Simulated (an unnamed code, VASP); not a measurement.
# NbSi2: VASP beside the unnamed code

Wanted: the spread between two codes on one cell, functional and k mesh. The cell is a member of a volume series, scaled by 0.98 from a relaxed one, so a pressure remains.

Calculated with the unnamed code; plane waves, with VASP 6.6.1 beside it; single point at r2SCAN.

### 1. The starting structure

It takes space group P6_222 (No. 180, hexagonal). Conventional cell: a = 4.787 Å, b = 4.787 Å, c = 6.548 Å, α = 90.00°, β = 90.00°, γ = 120.00°. Nearest to Nb lie 10 Si at 2.60 to 2.82 Å. Nearest to Si lie 5 Si at 2.55 to 2.82 Å and 5 Nb at 2.60 to 2.82 Å. Farther neighbours are not listed.

### 2. The unnamed code: single point, r2SCAN

The unnamed code runs on its default PAW (the set named soft_2) files.

With cell and atoms fixed, the geometry can't cause a difference; cores, projectors, grids and the points listed under the comparison can.

input.yaml

```yaml
crystal:
  lattice:
    - [4.7866567436, 0.0, 0.0]
    - [-2.3933283718, 4.1453663391, 0.0]
    - [0.0, 0.0, 6.5477570562]
  atoms:
    - { symbol: Nb, position: [0.0, 0.5, 0.1666666667] }
    - { symbol: Nb, position: [0.5, 0.5, 0.8333333333] }
    - { symbol: Nb, position: [0.5, 0.0, 0.5] }
    - { symbol: Si, position: [0.3198, 0.1599, 0.1666666667] }
    - { symbol: Si, position: [0.1599, 0.8401, 0.8333333333] }
    - { symbol: Si, position: [0.8401, 0.6802, 0.5] }
    - { symbol: Si, position: [0.6802, 0.8401, 0.1666666667] }
    - { symbol: Si, position: [0.8401, 0.1599, 0.8333333333] }
    - { symbol: Si, position: [0.1599, 0.3198, 0.5] }
hamiltonian:
  xc: r2scan
  pseudopotentials: { kind: paw }
kpoints:
  mp_grid: { grid: [5, 5, 3] }
scf:
  occupations: { method: gaussian, width: 0.05 }
  n_extra_bands: 6
output:
  forces: true
  stress: true
  eigenvalues: true
```

Command:

```sh
dft run input.yaml --threads 4 --pin off --max-ram 9216MiB --backend cpu --events-out ev --progress --plain --runs-dir out
```

Numbers of over 12 decimals in the logs are rounded to 6 here.

What it wrote:

```text
scf.n_extra_bands = 6 over 32 filled bands (N_el = 63.0): the run solves 38 bands
Engine: dft, x86_64-unknown-linux-gnu
Pseudopotentials: kind: paw
Pseudopotential: Nb, paw, valence charge 13, recommended cutoff 500 eV (meta_gga), Nb.paw
Pseudopotential: Si, paw, valence charge 4, recommended cutoff 500 eV (meta_gga), Si.paw
Functional definition: r2SCAN
  parameter k0 = 0.174
  parameter k1 = 0.065
  parameter a1 = 4.9479
  exchange = r2scan_x(k0 = k0, k1 = k1, a1 = a1)
  correlation = r2scan_c
Crystal: 9 atoms, lattice volume = 129.924 Å³
Basis set: ecut = 500 eV, 3281 PW (Γ), exchange–correlation on 144×144×192 points (64 copies of the dense FFT grid, shifted against one another)
Bands: 38, of which v1, the nominal top of the filled ones, is band 32 counted from 1 (31 counted from 0)
Symmetry: 12 space group operations
Space group: P6222 (ITA 180), of the structure as read, at distance tolerance 5.1e-5 Å
k-points: 10 of 75
Non-local potential: Nb, projectors of the file, l = 0: 3, l = 1: 2, l = 2: 2, l = 3: 1
Non-local potential: Si, projectors of the file, l = 0: 2, l = 1: 2, l = 2: 2
PAW form: soft (Blöchl's): semilocal exchange-correlation on the pseudo side does not see the compensation charge
PAW frozen core: Nb, regenerated for the run's functional (the file was generated under x = pbe(κ = 0.804, μ = 0.219515), c = pbe(β = 0.066725))
PAW frozen core: Si, regenerated for the run's functional (the file was generated under x = pbe(κ = 0.804, μ = 0.219515), c = pbe(β = 0.066725))
PAW one-centre angular grid: Nb, 590 points (default); XC on 160 Gauss nodes
PAW one-centre angular grid: Si, 302 points (default); XC on 160 Gauss nodes
Initial density: superposition of atomic densities (neutral atoms: chi_scale 0, normalization atom), corrected by the library's trained network
Initial wavefunctions: pseudopotential atomic-orbital guess
Functional: x = r2scan, c = r2scan; τ floored in thin density (d = 2e-4 eV/Å³)
SCF iter   1: F=—  HF=-17529.942672 eV  |F-HF|=—  |Δ(HF+E_count)|=         —  Δρ=7.72e-3  dr2=4.66e-2  dr2_τ=8.91e-2  ethr=1.77e-3  ⟨swp⟩=7.2  Hψ=1686  notcnv=0
preconditioner: auto → Resta (q_TF=auto, 2.418 Å⁻¹)  ε∞=9.6  [insulator: Δε(μ)=0.141 eV  Ē_g=6.931 eV  σ=0.050 eV  W_gap=0.87  n_scr=22 (ndim 8)  ℏωp=20.3 eV  f_vac=0.000  D(μ)=1.95/eV (n_scr^D=8)  ε∞_Penn≈9.6]
SCF iter   2: F=—  HF=-17530.047149 eV  |F-HF|=—  |Δ(HF+E_count)|=   1.04e-1  Δρ=4.81e-3  dr2=1.96e-2  dr2_τ=5.52e-4  ethr=7.40e-5  ⟨swp⟩=2.0  Hψ=706  notcnv=0  defer=14
SCF iter   3: F=—  HF=-17530.050077 eV  |F-HF|=—  |Δ(HF+E_count)|=   2.93e-3  Δρ=4.84e-4  dr2=1.44e-4  dr2_τ=3.31e-5  ethr=3.11e-5  ⟨swp⟩=2.0  Hψ=702  notcnv=0  defer=14
SCF iter   4: F=—  HF=-17530.050253 eV  |F-HF|=—  |Δ(HF+E_count)|=   1.76e-4  Δρ=1.75e-4  dr2=2.68e-5  dr2_τ=7.14e-7  ethr=2.29e-7  ⟨swp⟩=2.0  Hψ=607  notcnv=0  defer=14
SCF iter   5: F=—  HF=-17530.050274 eV  |F-HF|=—  |Δ(HF+E_count)|=   2.06e-5  Δρ=2.82e-5  dr2=8.26e-7  dr2_τ=4.59e-8  ethr=4.26e-8  ⟨swp⟩=2.0  Hψ=562  notcnv=0  defer=14
SCF iter   6: F=-17530.050275 eV  HF=-17530.050275 eV  |F-HF|=7.90e-8  |Δ(HF+E_count)|=   9.20e-7  Δρ=7.85e-6  dr2=7.98e-8  dr2_τ=6.19e-9  ethr=1.59e-10  ⟨swp⟩=10.7  Hψ=1819  notcnv=0
SCF 1 converged in 6 iterations: F = -17530.050275 eV  dr2 = 7.98e-8
  greatest PAW one-centre occupation: 1.000 electrons in one spin orbital (limit 2), on the Nb atom at site 2 (counted from 0), in its partial waves of l = 0
SCF converged after 6 iterations
Free energy (F): -17530.050275 eV
Harris-Foulkes:  -17530.050275 eV  (|F-HF|=7.90e-8)
Internal energy: -17530.047883 eV  (E = F + TS)
E sigma→0 (E₀):  -17530.049079 eV
Entropy (-TS):   -0.002392 eV (-0.266 meV/atom)
Fermi energy:    14.693922 eV
--- Per-component energies (eV) ---
  E_band       = -174.563301
  E_kinetic    = 1444.557366
  E_local      = -2768.872816  (includes V_loc(G=0)·N_el)
  E_nonlocal   = 501.584363
  E_hartree    = 977.685071
  E_xc         = -829.530835
  E_vxc        = -1026.771603  (∫ρ·V_xc dr)
  E_paw        = -12386.504547  (= ΣΔE_a)
  E_vpaw       = -337.992501  (= ΣTr[D̂ρ^β])
  E_aug_tail   = 0.000037  (compensation charges beyond the density's cutoff)
  E_vtau       = 57.556026  (kinetic-family band-sum trace: ∫τ·v_τ [+ j·A + Jᵃ·Aᵃ] dr)
  E_ewald      = -4467.930631
  E_core_change = -1.035890  (= ΣΔE_core)
  E_smearing   = -0.002392  (= −TS)
  E_closure    = -0.000000  (closes the sum)
  Σ components = -17530.050275   (vs F -17530.050275, Δ=0.00e0)
--- Forces (eV/Å), atoms counted from 1 ---
  atom   1  Nb    -0.00000000     0.00000000    -0.00000000
  atom   2  Nb     0.00000000     0.00000000    -0.00000000
  atom   3  Nb     0.00000000     0.00000000     0.00000000
  atom   4  Si    -0.17925244    -0.10349144     0.00000000
  atom   5  Si    -0.17925244     0.10349144     0.00000000
  atom   6  Si    -0.00000000     0.20698288     0.00000000
  atom   7  Si     0.17925244     0.10349144    -0.00000000
  atom   8  Si     0.17925244    -0.10349144     0.00000000
  atom   9  Si     0.00000000    -0.20698288    -0.00000000
  max |Σ_I F_I| component: 9.25e-17 eV/Å
--- Stress (GPa, compression-positive) ---
        1.728166       0.000000       0.000000
        0.000000       1.728166       0.000000
        0.000000       0.000000       1.745336
  P = ⅓ Tr σ = 1.7339 GPa (17.339 kbar)
--- Band table (eV; the first three rows and the last of 10) ---
  k-point 0: bands = [... 28 lower, 12.3713, 12.5656, 12.5656, 13.4535, 15.5912, 18.1210, 18.3105, 18.3105, ... 2 higher]
  k-point 1: bands = [... 28 lower, 12.8773, 12.8788, 13.2730, 14.5480, 16.2310, 17.7338, 18.1817, 18.1901, ... 2 higher]
  k-point 2: bands = [... 28 lower, 12.7591, 12.7762, 13.1264, 13.2589, 15.3108, 16.9181, 17.2196, 17.6455, ... 2 higher]
  k-point 9: bands = [... 28 lower, 13.1533, 13.9106, 14.4349, 14.6535, 15.8171, 16.6196, 16.8959, 17.4185, ... 2 higher]
```

It took 3.3 s on 4 threads of Intel Xeon Platinum 8375C at 2.90GHz (Ice Lake), shared host; peak memory 0.68 GiB; 8.8 s of CPU time.

The column dr2 measures how far the density is from self-consistency, as an energy; F and HF (Harris–Foulkes) agree once it is small.

The run ends at a pressure of 1.73 GPa, with forces up to 0.21 eV/Å.

### 3. VASP: single point, r2SCAN

The same cell, functional, mesh and smearing now go to VASP, with its own data sets and cutoff.

Lines of VASP's logs that name or quote its potential files are left out.

INCAR

```
SYSTEM = NbSi2
PREC = Accurate
ENCUT = 400
EDIFF = 1E-06
NELM = 100
ISMEAR = 0
SIGMA = 0.05
LREAL = .FALSE.
ALGO = Normal
METAGGA = R2SCAN
LASPH = .TRUE.
NBANDS = 40
LORBIT = 11
LWAVE = .FALSE.
LCHARG = .FALSE.
KPAR = 4
ISIF = 2
```

POSCAR

```
NbSi2
1.0
    4.7866567436      0.0000000000      0.0000000000
   -2.3933283718      4.1453663391      0.0000000000
    0.0000000000      0.0000000000      6.5477570562
Nb Si
3 6
Direct
    0.0000000000      0.5000000000      0.1666666667
    0.5000000000      0.5000000000      0.8333333333
    0.5000000000      0.0000000000      0.5000000000
    0.3198000000      0.1599000000      0.1666666667
    0.1599000000      0.8401000000      0.8333333333
    0.8401000000      0.6802000000      0.5000000000
    0.6802000000      0.8401000000      0.1666666667
    0.8401000000      0.1599000000      0.8333333333
    0.1599000000      0.3198000000      0.5000000000
```

KPOINTS

```
Automatic mesh
0
Gamma
5 5 3
0 0 0
```

PAW data sets: Nb_sv and Si (PBE family, release 64).

Command:

```sh
mpirun -np 4 vasp_std
```

What it wrote:

```text
[banner, memory and clock lines left out]
running    4 mpi-ranks, on    1 nodes
 distrk:  each k-point on    1 cores,    4 groups
 distr:  one band on    1 cores,    1 groups

 POSCAR found type information on POSCAR NbSi
 POSCAR found :  2 types and       9 ions
|                                                                             |
|               ----> ADVICE to this user running VASP <----                  |
|                                                                             |
|     You enforced a specific xc type in the INCAR file but a different       |
|     [... a line on the potential file left out ...]
|     I HOPE YOU KNOW WHAT YOU ARE DOING!                                     |
|                                                                             |

 LDA part: xc-table for (None), standard interpolation
 POSCAR, INCAR and KPOINTS ok, starting setup
 FFT: planning ... GRIDC
 FFT: planning ... GRID_SOFT
 FFT: planning ... GRID
 WAVECAR not read
 entering main loop
       N       E                     dE             d eps       ncg     rms          rms(c)
DAV:   1     0.388959672276E+03    0.38896E+03   -0.28183E+04   800   0.128E+03
DAV:   2    -0.107784613620E+03   -0.49674E+03   -0.47901E+03  1016   0.464E+02
DAV:   3    -0.150875756336E+03   -0.43091E+02   -0.42244E+02  1456   0.958E+01
DAV:   4    -0.154065538007E+03   -0.31898E+01   -0.31673E+01  1240   0.229E+01
DAV:   5    -0.154261454269E+03   -0.19592E+00   -0.19555E+00  1320   0.660E+00    0.230E+01
DAV:   6    -0.131789902257E+03    0.22472E+02   -0.11639E+01  1216   0.264E+01    0.764E+00
DAV:   7    -0.131883210581E+03   -0.93308E-01   -0.71601E-01  1208   0.496E+00    0.419E+00
DAV:   8    -0.131917778595E+03   -0.34568E-01   -0.16329E-01  1272   0.205E+00    0.540E-01
DAV:   9    -0.131916684111E+03    0.10945E-02   -0.20869E-02  1176   0.624E-01    0.484E-01
DAV:  10    -0.131916827796E+03   -0.14368E-03   -0.13436E-03  1256   0.168E-01    0.366E-01
DAV:  11    -0.131917390364E+03   -0.56257E-03   -0.19120E-03   960   0.298E-01    0.894E-02
DAV:  12    -0.131917345350E+03    0.45014E-04   -0.30749E-04  1160   0.104E-01    0.238E-02
DAV:  13    -0.131917356603E+03   -0.11253E-04   -0.35880E-05  1120   0.392E-02    0.174E-02
DAV:  14    -0.131917360089E+03   -0.34853E-05   -0.57804E-06   920   0.157E-02    0.310E-03
DAV:  15    -0.131917359581E+03    0.50765E-06   -0.12412E-06   640   0.777E-03
   1 F= -.13191736E+03 E0= -.13191616E+03  d E =-.239571E-02
```

Hardware: 4 MPI ranks of AMD EPYC 7R43 (Zen 3), shared host.

OUTCAR, selected parts (step 3):

```text
ion  position               nearest neighbor table
   1  0.000  0.500  0.167-   6 2.60   9 2.60   8 2.60   5 2.60   4 2.74   7 2.74   7 2.74   4 2.74
                             7 2.82   4 2.82
   2  0.500  0.500  0.833-   6 2.60   9 2.60   7 2.60   4 2.60   8 2.74   5 2.74   5 2.74   8 2.74
                             8 2.82   5 2.82
   3  0.500  0.000  0.500-   4 2.60   7 2.60   5 2.60   8 2.60   9 2.74   6 2.74   9 2.74   6 2.74
                             9 2.82   6 2.82
   4  0.320  0.160  0.167-   9 2.55   5 2.55   3 2.60   2 2.60   7 2.65   1 2.74   1 2.74   1 2.82
                             7 2.82   7 2.82
   5  0.160  0.840  0.833-   6 2.55   4 2.55   3 2.60   1 2.60   8 2.65   2 2.74   2 2.74   2 2.82
                             8 2.82   8 2.82
   6  0.840  0.680  0.500-   5 2.55   7 2.55   1 2.60   2 2.60   9 2.65   3 2.74   3 2.74   3 2.82
                             9 2.82   9 2.82
   7  0.680  0.840  0.167-   6 2.55   8 2.55   3 2.60   2 2.60   4 2.65   1 2.74   1 2.74   1 2.82
                             4 2.82   4 2.82
   8  0.840  0.160  0.833-   9 2.55   7 2.55   3 2.60   1 2.60   5 2.65   2 2.74   2 2.74   2 2.82
                             5 2.82   5 2.82
   9  0.160  0.320  0.500-   4 2.55   8 2.55   1 2.60   2 2.60   6 2.65   3 2.74   3 2.74   3 2.82
                             6 2.82   6 2.82

  LATTYP: Found a hexagonal cell.
 ALAT       =     4.7866567436
 C/A-ratio  =     1.3679186553

 Subroutine GETGRP returns: Found 12 space group operations
 (whereof  4 operations were pure point group operations)

The static configuration has the point symmetry D_2 .
 The point group associated with its full space group is D_6 .

 Found     10 irreducible k-points:

   k-points           NKPTS =     10   k-points in BZ     NKDIM =     10   number of bands    NBANDS=     40

   dimension x,y,z NGX =    32 NGY =   32 NGZ =   48
   dimension x,y,z NGXF=    64 NGYF=   64 NGZF=   96

   ENCUT  =  400.0 eV  29.40 Ry    5.42 a.u.   7.81  7.81 10.68*2*pi/ulx,y,z

   NELECT =      63.0000    total number of electrons

 k-points in reciprocal lattice and weights: Automatic mesh
   0.00000000  0.00000000  0.00000000       0.013
   0.20000000  0.00000000  0.00000000       0.080
   0.40000000  0.00000000  0.00000000       0.080
   0.20000000  0.20000000  0.00000000       0.080
   0.40000000  0.20000000  0.00000000       0.080
   0.00000000  0.00000000  0.33333333       0.027
   0.20000000  0.00000000  0.33333333       0.160
   0.40000000  0.00000000  0.33333333       0.160
   0.20000000  0.20000000  0.33333333       0.160
   0.40000000  0.20000000  0.33333333       0.160

 average (electrostatic) potential at core
       1 -81.9695       2 -81.9695       3 -81.9695       4 -80.8682       5 -80.8682
       6 -80.8682       7 -80.8682       8 -80.8682       9 -80.8682

 E-fermi :  11.5857

 k-point     1 :       0.0000    0.0000    0.0000
  band No.  band energies     occupation
    ...
     28       9.2622      2.00000
     29       9.2622      2.00000
     30       9.4550      2.00000
     31       9.4550      2.00000
     32      10.3404      2.00000
     33      12.4842      0.00000
     34      15.0109      0.00000
     35      15.2050      0.00000
     36      15.2060      0.00000
     37      15.2745      0.00000
    ...

 k-point     2 :       0.2000    0.0000    0.0000
  band No.  band energies     occupation
    ...
     28       9.4657      2.00000
     29       9.6487      2.00000
     30       9.6667      2.00000
     31      10.0166      2.00000
     32      10.1473      2.00000
     33      12.2025      0.00000
     34      13.8091      0.00000
     35      14.1124      0.00000
     36      14.5375      0.00000
     37      14.6789      0.00000
    ...

 k-point     3 :       0.4000    0.0000    0.0000
  band No.  band energies     occupation
    ...
     28       9.6152      2.00000
     29      10.3251      2.00000
     30      10.7332      2.00000
     31      11.2508      2.00000
     32      11.3899      2.00000
     33      11.7703      0.00000
     34      13.0655      0.00000
     35      13.6231      0.00000
     36      13.7641      0.00000
     37      14.0159      0.00000
    ...

  Total        1.1277143      1.1277143      1.0856412     -0.0000000      0.0000000      0.0000000
  in kB       13.9066298     13.9066298     13.3877971     -0.0000000      0.0000000      0.0000000
  external PRESSURE =      13.7336856 kB  Pullay stress =       0.0000000 kB

  energy-cutoff  :      400.00
  volume of cell :      129.92
      direct lattice vectors                 reciprocal lattice vectors
     4.786656744  0.000000000  0.000000000     0.208914082  0.120616602  0.000000000
    -2.393328372  4.145366339  0.000000000     0.000000000  0.241233203  0.000000000
     0.000000000  0.000000000  6.547757056     0.000000000  0.000000000  0.152724054

 POSITION                                       TOTAL-FORCE (eV/Angst)
 -----------------------------------------------------------------------------------
     -1.19666      2.07268      1.09129        -0.000000      0.000000      0.000000
      1.19666      2.07268      5.45646        -0.000000      0.000000      0.000000
      2.39333      0.00000      3.27388        -0.000000      0.000000      0.000000
      1.14808      0.66284      1.09129        -0.179713     -0.103757      0.000000
     -1.24525      3.48252      5.45646        -0.179713      0.103757     -0.000000
      2.39333      2.81968      3.27388        -0.000000      0.207515     -0.000000
      1.24525      3.48252      1.09129         0.179713      0.103757      0.000000
      3.63858      0.66284      5.45646         0.179713     -0.103757     -0.000000
      0.00000      1.32569      3.27388        -0.000000     -0.207515     -0.000000
 -----------------------------------------------------------------------------------
    total drift:                               -0.000000      0.000000      0.000001

  FREE ENERGIE OF THE ION-ELECTRON SYSTEM (eV)
  ---------------------------------------------------
  free  energy   TOTEN  =      -131.9173595809 eV

  energy  without entropy=     -131.9149638708  energy(sigma->0) =     -131.91616173

 total charge
# of ion       s       p       d       tot
------------------------------------------
    1        2.154   6.037   2.580  10.772
    2        2.154   6.037   2.580  10.772
    3        2.154   6.037   2.580  10.772
    4        0.749   0.891   0.000   1.640
    5        0.749   0.891   0.000   1.640
    6        0.749   0.891   0.000   1.640
    7        0.749   0.891   0.000   1.640
    8        0.749   0.891   0.000   1.640
    9        0.749   0.891   0.000   1.640
--------------------------------------------------
tot         10.958  23.458   7.741  42.157

[... 3 further parts left out ...]
```

This run has no spin polarisation. Its electron count is odd, so without a moment it is a metal by construction.

### 4. Differences

Known differences besides the PAW data sets themselves: VASP keeps PBE cores, the unnamed code makes them for the functional; the cutoff is 500 eV in the unnamed code and 400 eV in VASP. Total energies have different zeros and are not compared.

The two programs side by side:

| quantity | unnamed code | VASP | difference |
| --- | --- | --- | --- |
| pressure (GPa) | 1.73 | 1.37 | +0.36 |

Forces (eV/Å; atoms numbered as in POSCAR):

| atom | unnamed code x, y, z | VASP x, y, z |
| --- | --- | --- |
| Nb1 | 0.000, 0.000, 0.000 | 0.000, 0.000, 0.000 |
| Nb2 | 0.000, 0.000, 0.000 | 0.000, 0.000, 0.000 |
| Nb3 | 0.000, 0.000, 0.000 | 0.000, 0.000, 0.000 |
| Si4 | -0.179, -0.103, 0.000 | -0.180, -0.104, 0.000 |
| Si5 | -0.179, 0.103, 0.000 | -0.180, 0.104, 0.000 |
| Si6 | 0.000, 0.207, 0.000 | 0.000, 0.208, 0.000 |
| Si7 | 0.179, 0.103, 0.000 | 0.180, 0.104, 0.000 |
| Si8 | 0.179, -0.103, 0.000 | 0.180, -0.104, 0.000 |
| Si9 | 0.000, -0.207, 0.000 | 0.000, -0.208, 0.000 |

The forces differ by 0.2 meV/Å r.m.s., which is 0.3 % of the r.m.s. force of 0.10 eV/Å (both taken over all components).

### 5. The unnamed code: single point, r2SCAN

With cell and atoms fixed, the geometry can't cause a difference; cores, projectors, grids and the points listed under the comparison can. The cell compared in this pair holds 135.23 Å³, against 129.92 Å³ for the pair before.

The cell is a member of a volume series, scaled by 1.02 from a relaxed one, so a pressure remains.

input.yaml: that of step 2 with these lines changed.

```diff
@@ -2,5 +2,5 @@
   lattice:
-    - [4.7866567436, 0.0, 0.0]
-    - [-2.3933283718, 4.1453663391, 0.0]
-    - [0.0, 0.0, 6.5477570562]
+    - [4.8509148374, 0.0, 0.0]
+    - [-2.4254574187, 4.2010154807, 0.0]
+    - [0.0, 0.0, 6.6356569014]
   atoms:
@@ -27 +27,5 @@
   eigenvalues: true
+  write_density: true
+  write_potential: true
+  elf: true
+  volumetric_format: npy
```

Command:

```sh
dft run input.yaml --threads 4 --pin off --max-ram 9216MiB --backend cpu --events-out ev --progress --plain --runs-dir out
```

What it wrote:

```text
[...]
Crystal: 9 atoms, lattice volume = 135.227 Å³
Basis set: ecut = 500 eV, 3439 PW (Γ), exchange–correlation on 144×144×200 points (64 copies of the dense FFT grid, shifted against one another)
Bands: 38, of which v1, the nominal top of the filled ones, is band 32 counted from 1 (31 counted from 0)
Symmetry: 12 space group operations
[...]
k-points: 10 of 75
[...]
k-point 0: bands = [... 28 lower, 11.7837, 11.9862, 11.9862, 12.7874, 14.9205, 17.2800, 17.4167, 17.4776, ... 2 higher]
  k-point 1: bands = [... 28 lower, 12.2109, 12.2485, 12.6060, 13.9037, 15.5010, 16.8349, 17.2900, 17.4840, ... 2 higher]
  k-point 2: bands = [... 28 lower, 12.1676, 12.1842, 12.5204, 12.6321, 14.6452, 16.1167, 16.4221, 16.8576, ... 2 higher]
  k-point 9: bands = [... 28 lower, 12.5530, 13.2882, 13.7949, 13.9977, 15.1081, 15.8607, 16.1399, 16.6520, ... 2 higher]
[key lines of the parts left out:]
SCF converged after 7 iterations
Free energy (F): -17529.986635 eV
Fermi energy:    14.038174 eV
P = ⅓ Tr σ = -5.3242 GPa (-53.242 kbar)
```

Run time: 3.1 s. Hardware: 4 threads; peak memory 0.71 GiB; 11 s of CPU time.

The run ends at a pressure of -5.32 GPa, with forces up to 0.20 eV/Å.

(Part 1 of 2 ends here.)

[Lines on the potential files, build, host, timing and source positions are cut from VASP's logs without a mark.]

[Logs are printed without paths, hosts, clocks, repeated set-up lines and the standing remarks that a program may print on its own settings, such as how far it seeks lower states.]

[Hosts, paths, dates, database ids (printed as entryN), source tags and the programs' standing remarks are cut or masked in the printed files.]
